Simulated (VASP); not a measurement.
# EuCo2P2 (I4/mmm) in VASP: single point with PBE

Aim: the single point of EuCo2P2 with PBE.

Program: VASP 6.6.1. These are calculated values, not measurements. Logs are shortened: lines on timing, memory, paths and dates and some standing lists are left out, and cuts for length are marked.

**1. The crystal as given**

The structure is tetragonal, space group I4/mmm (No. 139). The conventional cell has a = 3.782 Å, b = 3.782 Å, c = 10.870 Å, α = 90.00°, β = 90.00°, γ = 90.00°. Eu (site symmetry 4/mmm) has 8 P at 3.12 Å and 8 Co at 3.31 Å as nearest neighbours. Around Co (site symmetry -4m2) lie 4 P at 2.19 Å. Around P (site symmetry 4mm) lie 4 Co at 2.19 Å.

The cell is a database's computed one.

**2. Single point, PBE, collinear spin, ferromagnetic start**

INCAR reads:

```
SYSTEM = EuCo2P2
PREC = Accurate
ENCUT = 520
EDIFF = 1E-6
ISMEAR = -1
SIGMA = 0.05
LREAL = .FALSE.
LASPH = .TRUE.
NELM = 100
ALGO = Normal
ISIF = 2
LWAVE = .FALSE.
LCHARG = .FALSE.
ISPIN = 2
MAGMOM = 8.5 3.5 3.5 0 0
LORBIT = 11
LMAXMIX = 6
GGA = PE
NBANDS = 34
```

KPOINTS reads:

```
regular mesh
0
G
  10 10 10
  0 0 0
```

POSCAR reads:

```
EuCo2P2
1.0
   -1.8907567861      1.8907567861      5.4349555715
    1.8907567861     -1.8907567861      5.4349555715
    1.8907567861      1.8907567861     -5.4349555715
Eu Co P
1 2 2
Direct
    0.0000000000      0.0000000000      0.0000000000
    0.2500000000      0.7500000000      0.5000000000
    0.7500000000      0.2500000000      0.5000000000
    0.3521011800      0.3521011800      0.0000000000
    0.6478988200      0.6478988200      0.0000000000
```

Potentials or basis: VASP PAW PBE potentials, release 64 (Eu, Co, P).

Command:

```sh
cat potpaw_PBE.64/Eu/POTCAR potpaw_PBE.64/Co/POTCAR potpaw_PBE.64/P/POTCAR > POTCAR
mpirun -np 1 vasp_std > vasp.out
```

OUTCAR:

```text
SYSTEM = EuCo2P2
   PREC = Accurate
   ENCUT = 520
   EDIFF = 1E-6
   ISMEAR = -1
   LREAL = .FALSE.
   LASPH = .TRUE.
   NELM = 100
   ISIF = 2
   ISPIN = 2
   LORBIT = 11
   GGA = PE

 ion  position               nearest neighbor table
   1  0.000  0.000  0.000-   5 3.12   5 3.12   5 3.12   4 3.12   5 3.12   4 3.12   4 3.12   4 3.12
                             2 3.31   3 3.31   3 3.31   2 3.31   3 3.31   2 3.31   2 3.31   3 3.31
   2  0.250  0.750  0.500-   4 2.19   5 2.19   4 2.19   5 2.19   3 2.67   3 2.67   3 2.67   3 2.67
                             1 3.31   1 3.31   1 3.31   1 3.31
   3  0.750  0.250  0.500-   4 2.19   5 2.19   4 2.19   5 2.19   2 2.67   2 2.67   2 2.67   2 2.67
                             1 3.31   1 3.31   1 3.31   1 3.31
   4  0.352  0.352  0.000-   2 2.19   3 2.19   2 2.19   3 2.19   1 3.12   1 3.12   1 3.12   1 3.12

   5  0.648  0.648  0.000-   2 2.19   3 2.19   2 2.19   3 2.19   1 3.12   1 3.12   1 3.12   1 3.12

  LATTYP: Found a body centered tetragonal cell.
 ALAT       =     3.7815135722
 C/A-ratio  =     2.8744868782

  Lattice vectors:

 A1 = (  -1.8907567861,   1.8907567861,   5.4349555715)
 A2 = (   1.8907567861,  -1.8907567861,   5.4349555715)
 A3 = (   1.8907567861,   1.8907567861,  -5.4349555715)

Analysis of symmetry for initial positions (statically):
=====================================================================
 Subroutine PRICEL returns:
 Original cell was already a primitive cell.

 Routine SETGRP: Setting up the symmetry group for a
 body centered tetragonal supercell.

 Subroutine GETGRP returns: Found 16 space group operations
 (whereof 16 operations were pure point group operations)
 out of a pool of 16 trial point group operations.

The static configuration has the point symmetry D_4h.

Analysis of symmetry for dynamics (positions and initial velocities):
=====================================================================
 Subroutine PRICEL returns:
 Original cell was already a primitive cell.

 Routine SETGRP: Setting up the symmetry group for a
 body centered tetragonal supercell.

 Subroutine GETGRP returns: Found 16 space group operations
 (whereof 16 operations were pure point group operations)
 out of a pool of 16 trial point group operations.

The dynamic configuration has the point symmetry D_4h.

Analysis of structural, dynamic, and magnetic symmetry:
=====================================================================
 Subroutine PRICEL returns:
 Original cell was already a primitive cell.

 Routine SETGRP: Setting up the symmetry group for a
 body centered tetragonal supercell.

 Subroutine GETGRP returns: Found 16 space group operations
 (whereof 16 operations were pure point group operations)
 out of a pool of 16 trial point group operations.

The overall configuration has the point symmetry D_4h.

 Subroutine INISYM returns: Found 16 space group operations
 (whereof 16 operations are pure point group operations),
 and found     1 'primitive' translations

----------------------------------------------------------------------------------------

                                     Primitive cell

  volume of cell :      77.7190

  direct lattice vectors                    reciprocal lattice vectors
    -1.890756786  1.890756786  5.434955571     0.000000000  0.264444377  0.091997072
     1.890756786 -1.890756786  5.434955571     0.264444377  0.000000000  0.091997072
     1.890756786  1.890756786 -5.434955571     0.264444377  0.264444377  0.000000000

  length of vectors
     6.057116848  6.057116848  6.057116848     0.279989803  0.279989803  0.373980824

  position of ions in fractional coordinates (direct lattice)
     0.000000000  0.000000000  0.000000000
     0.250000000  0.750000000  0.500000000
     0.750000000  0.250000000  0.500000000
     0.352101180  0.352101180  0.000000000
     0.647898820  0.647898820  0.000000000

  ion indices of the primitive-cell ions
   primitive index   ion index
                 1           1
                 2           2
                 3           3
                 4           4
                 5           5

----------------------------------------------------------------------------------------

 KPOINTS: regular mesh

Automatic generation of k-mesh.
 Grid dimensions read from file:
 generate k-points for:   10   10   10

 Generating k-lattice:

  Cartesian coordinates                     Fractional coordinates (reciprocal lattice)
     0.000000000  0.026444438  0.009199707     0.100000000 -0.000000000  0.000000000
     0.026444438  0.000000000  0.009199707    -0.000000000  0.100000000  0.000000000
     0.026444438  0.026444438  0.000000000     0.000000000  0.000000000  0.100000000

  Length of vectors
     0.027998980  0.027998980  0.037398082

  Shift w.r.t. Gamma in fractional coordinates (k-lattice)
     0.000000000  0.000000000  0.000000000

 Subroutine IBZKPT returns following result:
 ===========================================

 Found    102 irreducible k-points:

 Following reciprocal coordinates:
            Coordinates               Weight
  0.000000  0.000000  0.000000      1.000000
  0.100000 -0.000000  0.000000      8.000000
  0.200000 -0.000000  0.000000      8.000000
  0.300000  0.000000 -0.000000      8.000000
  0.400000  0.000000 -0.000000      8.000000
  0.500000  0.000000  0.000000      4.000000
[... 16 lines left out ...]
  0.300000  0.300000 -0.000000      8.000000
  0.400000  0.300000 -0.000000     16.000000
 [... further k-points ...]
   k-points           NKPTS =    102   k-points in BZ     NKDIM =    102   number of bands    NBANDS=     34
   number of dos      NEDOS =    301   number of ions     NIONS =      5
   total plane-waves  NPLWV = 110592
   dimension x,y,z NGX =    48 NGY =   48 NGZ =   48
   dimension x,y,z NGXF=    96 NGYF=   96 NGZF=   96
   ions per type =               1   2   2
   NGX,Y,Z   is equivalent  to a cutoff of  13.17, 13.17, 13.17 a.u.
   NGXF,Y,Z  is equivalent  to a cutoff of  26.35, 26.35, 26.35 a.u.
 SYSTEM =  EuCo2P2
   PREC   = accura    normal or accurate (medium, high low for compatibility)
   ISTART =      0    job   : 0-new  1-cont  2-samecut
   ICHARG =      2    charge: 1-file 2-atom 10-const
   ISPIN  =      2    spin polarized calculation?
   LNONCOLLINEAR =      F non collinear calculations
   LSORBIT =      F    spin-orbit coupling
   LASPH  =      T    aspherical Exc in radial PAW
   ENCUT  =  520.0 eV  38.22 Ry    6.18 a.u.  11.26 11.26 11.26*2*pi/ulx,y,z
   NELM   =    100;   NELMIN=  2; NELMDL= -5     # of ELM steps
   EDIFF  = 0.1E-05   stopping-criterion for ELM
   LREAL  =      F    real-space projection
   EDIFFG = 0.1E-04   stopping-criterion for IOM
   NSW    =      0    number of steps for IOM
   IBRION =     -1    ionic relax: 0-MD 1-quasi-New 2-CG
   NFREE  =      0    steps in history (QN), initial steepest desc. (CG)
   ISIF   =      2    stress and relaxation
   ISYM   =      2    0-nonsym 1-usesym 2-fastsym
   POTIM  = 0.5000    time-step for ionic-motion
   TEBEG  =    0.0;   TEEND  =   0.0 temperature during run
   PSTRESS=    0.0 pullay stress
   NELECT =      45.0000    total number of electrons
   NUPDOWN=      -1.0000    fix difference up-down
   EMIN   =  10.00;   EMAX   =-10.00  energy-range for DOS
   EFERMI =   0.00;   METHOD = LEGACY
   ISMEAR =    -1;   SIGMA  =   0.05  broadening in eV -4-tet -1-fermi 0-gaus
   EFERMI_NEDOS =   21; number of points for ismear=-14 and -15
   IALGO  =     38    algorithm
   IMIX   =      4    mixing-type and parameters
     AMIX     =   0.40;   BMIX     =  1.00
     AMIX_MAG =   1.60;   BMIX_MAG =  1.00
  volume/ion in A,a.u.               =      15.54       104.89
  Fermi-wavevector in a.u.,A,eV,Ry     =   1.364489  2.578509 25.331721  1.861829
  Thomas-Fermi vector in A             =   2.490800
   LORBIT       =     11    0 simple, 1 ext, 2 COOP (PROOUT), +10 PAW based schemes
   GGA     = PE    functional components
   LHFCALC =     F    Hartree Fock is set to
   AEXX    =    0.0000 exact exchange contribution
   IVDW    =     0    specifies the selected vdW correction
   LEPSILON=     F    determine dielectric tensor
   LRPA    =     F    only Hartree local field effects (RPA)
 spin polarized calculation
  energy-cutoff  :      520.00
  volume of cell :       77.72
 maximum number of plane-waves:      2107
 NGX is ok and might be reduce to    48
   NGX = 23   NGY = 23   NGZ = 23

 number of electron      45.0000004 magnetization      10.2467825

 number of electron      45.0000004 magnetization       7.8151718

 Free energy of the ion-electron system (eV)
  ---------------------------------------------------
  ext. energy  EPLUGINS =         0.00000000
  ---------------------------------------------------
  free energy    TOTEN  =       -40.93197019 eV

  energy without entropy =      -40.89786544  energy(sigma->0) =      -40.91491781

 E-fermi :   7.7976     XC(G=0): -11.6301

 val. band max:        7.7959848337   @ k =   0.4000   0.4000   0.1000
 cond. band min:       7.8020341710   @ k =   0.5000   0.5000  -0.0000
 fundamental gap:      0.0060493373
 Fermi energy:         7.7975706684

 spin component 1

 k-point     1 :       0.0000    0.0000    0.0000
  band No.  band energies     occupation
      1     -33.4737      1.00000
      2     -12.2527      1.00000
      3     -12.0997      1.00000
      4     -12.0997      1.00000
      5      -5.2508      1.00000
      6      -2.6829      1.00000
[... 26 lines left out ...]
     33      12.1158      0.00000
     34      12.3208      0.00000

 k-point     2 :       0.1000   -0.0000    0.0000
  band No.  band energies     occupation
      1     -33.4720      1.00000
      2     -12.2474      1.00000
      3     -12.1402      1.00000
      4     -12.0959      1.00000
      5      -5.1456      1.00000
      6      -2.7180      1.00000
[... 26 lines left out ...]
     33      12.3489      0.00000
     34      12.4569      0.00000
[... 775 lines left out ...]
     33      12.7932      0.00000
     34      13.2977      0.00000

 k-point    24 :       0.4000    0.3000   -0.0000
  band No.  band energies     occupation
      1     -33.4464      1.00000
      2     -12.4071      1.00000
      3     -12.2983      1.00000
      4     -12.1675      1.00000
      5      -3.4485      1.00000
      6      -3.0886      1.00000
[... 26 lines left out ...]
     33      12.9877      0.00000
     34      13.3942      0.00000

 [... further k-points ...]

 spin component 2

 k-point     1 :       0.0000    0.0000    0.0000
  band No.  band energies     occupation
      1     -30.4469      1.00000
      2     -10.1320      1.00000
      3      -9.8830      1.00000
      4      -9.8830      1.00000
      5      -5.2203      1.00000
      6      -2.6361      1.00000
[... 26 lines left out ...]
     33      13.1341      0.00000
     34      13.2087      0.00000

 k-point     2 :       0.1000   -0.0000    0.0000
  band No.  band energies     occupation
      1     -30.4447      1.00000
      2     -10.1244      1.00000
      3      -9.9383      1.00000
      4      -9.8780      1.00000
      5      -5.1070      1.00000
      6      -2.6754      1.00000
[... 26 lines left out ...]
     33      13.3011      0.00000
     34      13.3406      0.00000
[... 775 lines left out ...]
     33      13.5125      0.00000
     34      14.0895      0.00000

 k-point    24 :       0.4000    0.3000   -0.0000
  band No.  band energies     occupation
      1     -30.4120      1.00000
      2     -10.2721      1.00000
      3     -10.1280      1.00000
      4     -10.0078      1.00000
      5      -3.4169      1.00000
      6      -3.0748      1.00000
[... 26 lines left out ...]
     33      13.6995      0.00000
     34      14.2807      0.00000

 [... further k-points ...]
[... 5 lines left out ...]
  --------------------------------------------------------------------------------------
  -------------------------------------------------------------------------------------
  Total        0.4727755      0.4727755      0.8450504     -0.0000000     -0.0000000      0.0000000
  in kB        9.7462646      9.7462646     17.4207098     -0.0000000     -0.0000000      0.0000000
  external PRESSURE =      12.3044130 kB  Pullay stress =       0.0000000 kB

 VOLUME and BASIS-vectors are now :
 -----------------------------------------------------------------------------
  energy-cutoff  :      520.00
  volume of cell :       77.72
      direct lattice vectors                 reciprocal lattice vectors
    -1.890756786  1.890756786  5.434955571     0.000000000  0.264444377  0.091997072
     1.890756786 -1.890756786  5.434955571     0.264444377  0.000000000  0.091997072
     1.890756786  1.890756786 -5.434955571     0.264444377  0.264444377  0.000000000

 POSITION                                       TOTAL-FORCE (eV/Angst)
 -----------------------------------------------------------------------------------
      0.00000      0.00000      0.00000        -0.000000     -0.000000     -0.000000
      1.89076     -0.00000      2.71748        -0.000000     -0.000000     -0.000000
     -0.00000      1.89076      2.71748        -0.000000     -0.000000     -0.000000
      0.00000      0.00000      3.82731         0.000000      0.000000      0.630620
      0.00000      0.00000      7.04260        -0.000000     -0.000000     -0.630620
 -----------------------------------------------------------------------------------
    total drift:                                0.000000     -0.000000      0.000000

  FREE ENERGIE OF THE ION-ELECTRON SYSTEM (eV)
  ---------------------------------------------------
  free  energy   TOTEN  =       -40.9319701855 eV

  energy  without entropy=      -40.8978654360  energy(sigma->0) =      -40.91491781

 total charge

# of ion       s       p       d       f       tot
--------------------------------------------------
    1        2.030   5.743   0.415   6.543  14.731
    2        0.462   0.605   7.517   0.000   8.584
    3        0.462   0.605   7.517   0.000   8.584
    4        1.026   1.475   0.000   0.000   2.501
    5        1.026   1.475   0.000   0.000   2.501
--------------------------------------------------
tot          5.005   9.902  15.450   6.543  36.900

 magnetization (x)

# of ion       s       p       d       f       tot
--------------------------------------------------
    1       -0.012  -0.106   0.110   6.497   6.489
    2        0.004  -0.001   0.469   0.000   0.472
    3        0.004  -0.001   0.469   0.000   0.472
    4       -0.006  -0.014   0.000   0.000  -0.020
    5       -0.006  -0.014   0.000   0.000  -0.020
--------------------------------------------------
tot         -0.016  -0.135   1.047   6.497   7.393
```

Run time: 36 min. Hardware: 1 thread of Intel Xeon Platinum 8375C at 2.90GHz (Ice Lake), shared host; peak memory 0.75 GiB.

Results:

```
Free energy                                           : -40.9320 eV
Pressure                                              : 1.2 GPa
Largest force                                         : 0.631 eV/Å
Band gap on the k mesh                                : none (metal or under the smearing width)
Net moment                                            : 7.82 μB per cell
Site moments                                          : Eu +6.49; Co +0.47; P -0.02 μB
Valence electrons inside the program's atomic spheres : Eu 14.73; Co 8.58; P 2.50
```

Forces in eV/Å, atoms in the order of the input:
```
Eu   0.000  0.000  0.000
Co   0.000  0.000  0.000
Co   0.000  0.000  0.000
P    0.000  0.000  0.631
P    0.000  0.000 -0.631
```

Levels at points of the mesh, in eV from the Fermi level:
Spin up:
```tsv
k point	band 24	band 25	band 26	band 27	band 28	band 29
(0.00, 0.00, 0.00)	-0.39	-0.34	-0.34	-0.29	2.21	2.21
(0.50, 0.00, 0.00)	-0.34	-0.34	0.17	0.31	1.05	1.64
(0.50, 0.50, 0.00)	-0.39	-0.37	-0.36	-0.35	-0.34	0.00
(0.50, 0.50, 0.50)	-0.38	-0.14	-0.14	0.45	0.58	2.09
```
Spin down:
```
           k point  band 15  band 16  band 17  band 18  band 19  band 20  band 21  band 22
(0.00, 0.00, 0.00)    -1.20    -1.03    -0.70    -0.70     0.17     0.52     2.15     2.15
(0.50, 0.00, 0.00)    -1.89    -1.88    -1.36    -1.21     0.69     0.84     0.92     1.72
(0.50, 0.50, 0.00)    -2.06    -1.49    -1.13    -1.13    -1.05    -0.93     0.39     0.42
(0.50, 0.50, 0.50)    -1.01    -0.53    -0.49    -0.49     0.17     0.44     1.41     2.46
```

Caveat: spin-orbit coupling is left out, which moves the levels of the heavy elements; without U or exact exchange the f levels are misplaced, which can shift volumes.
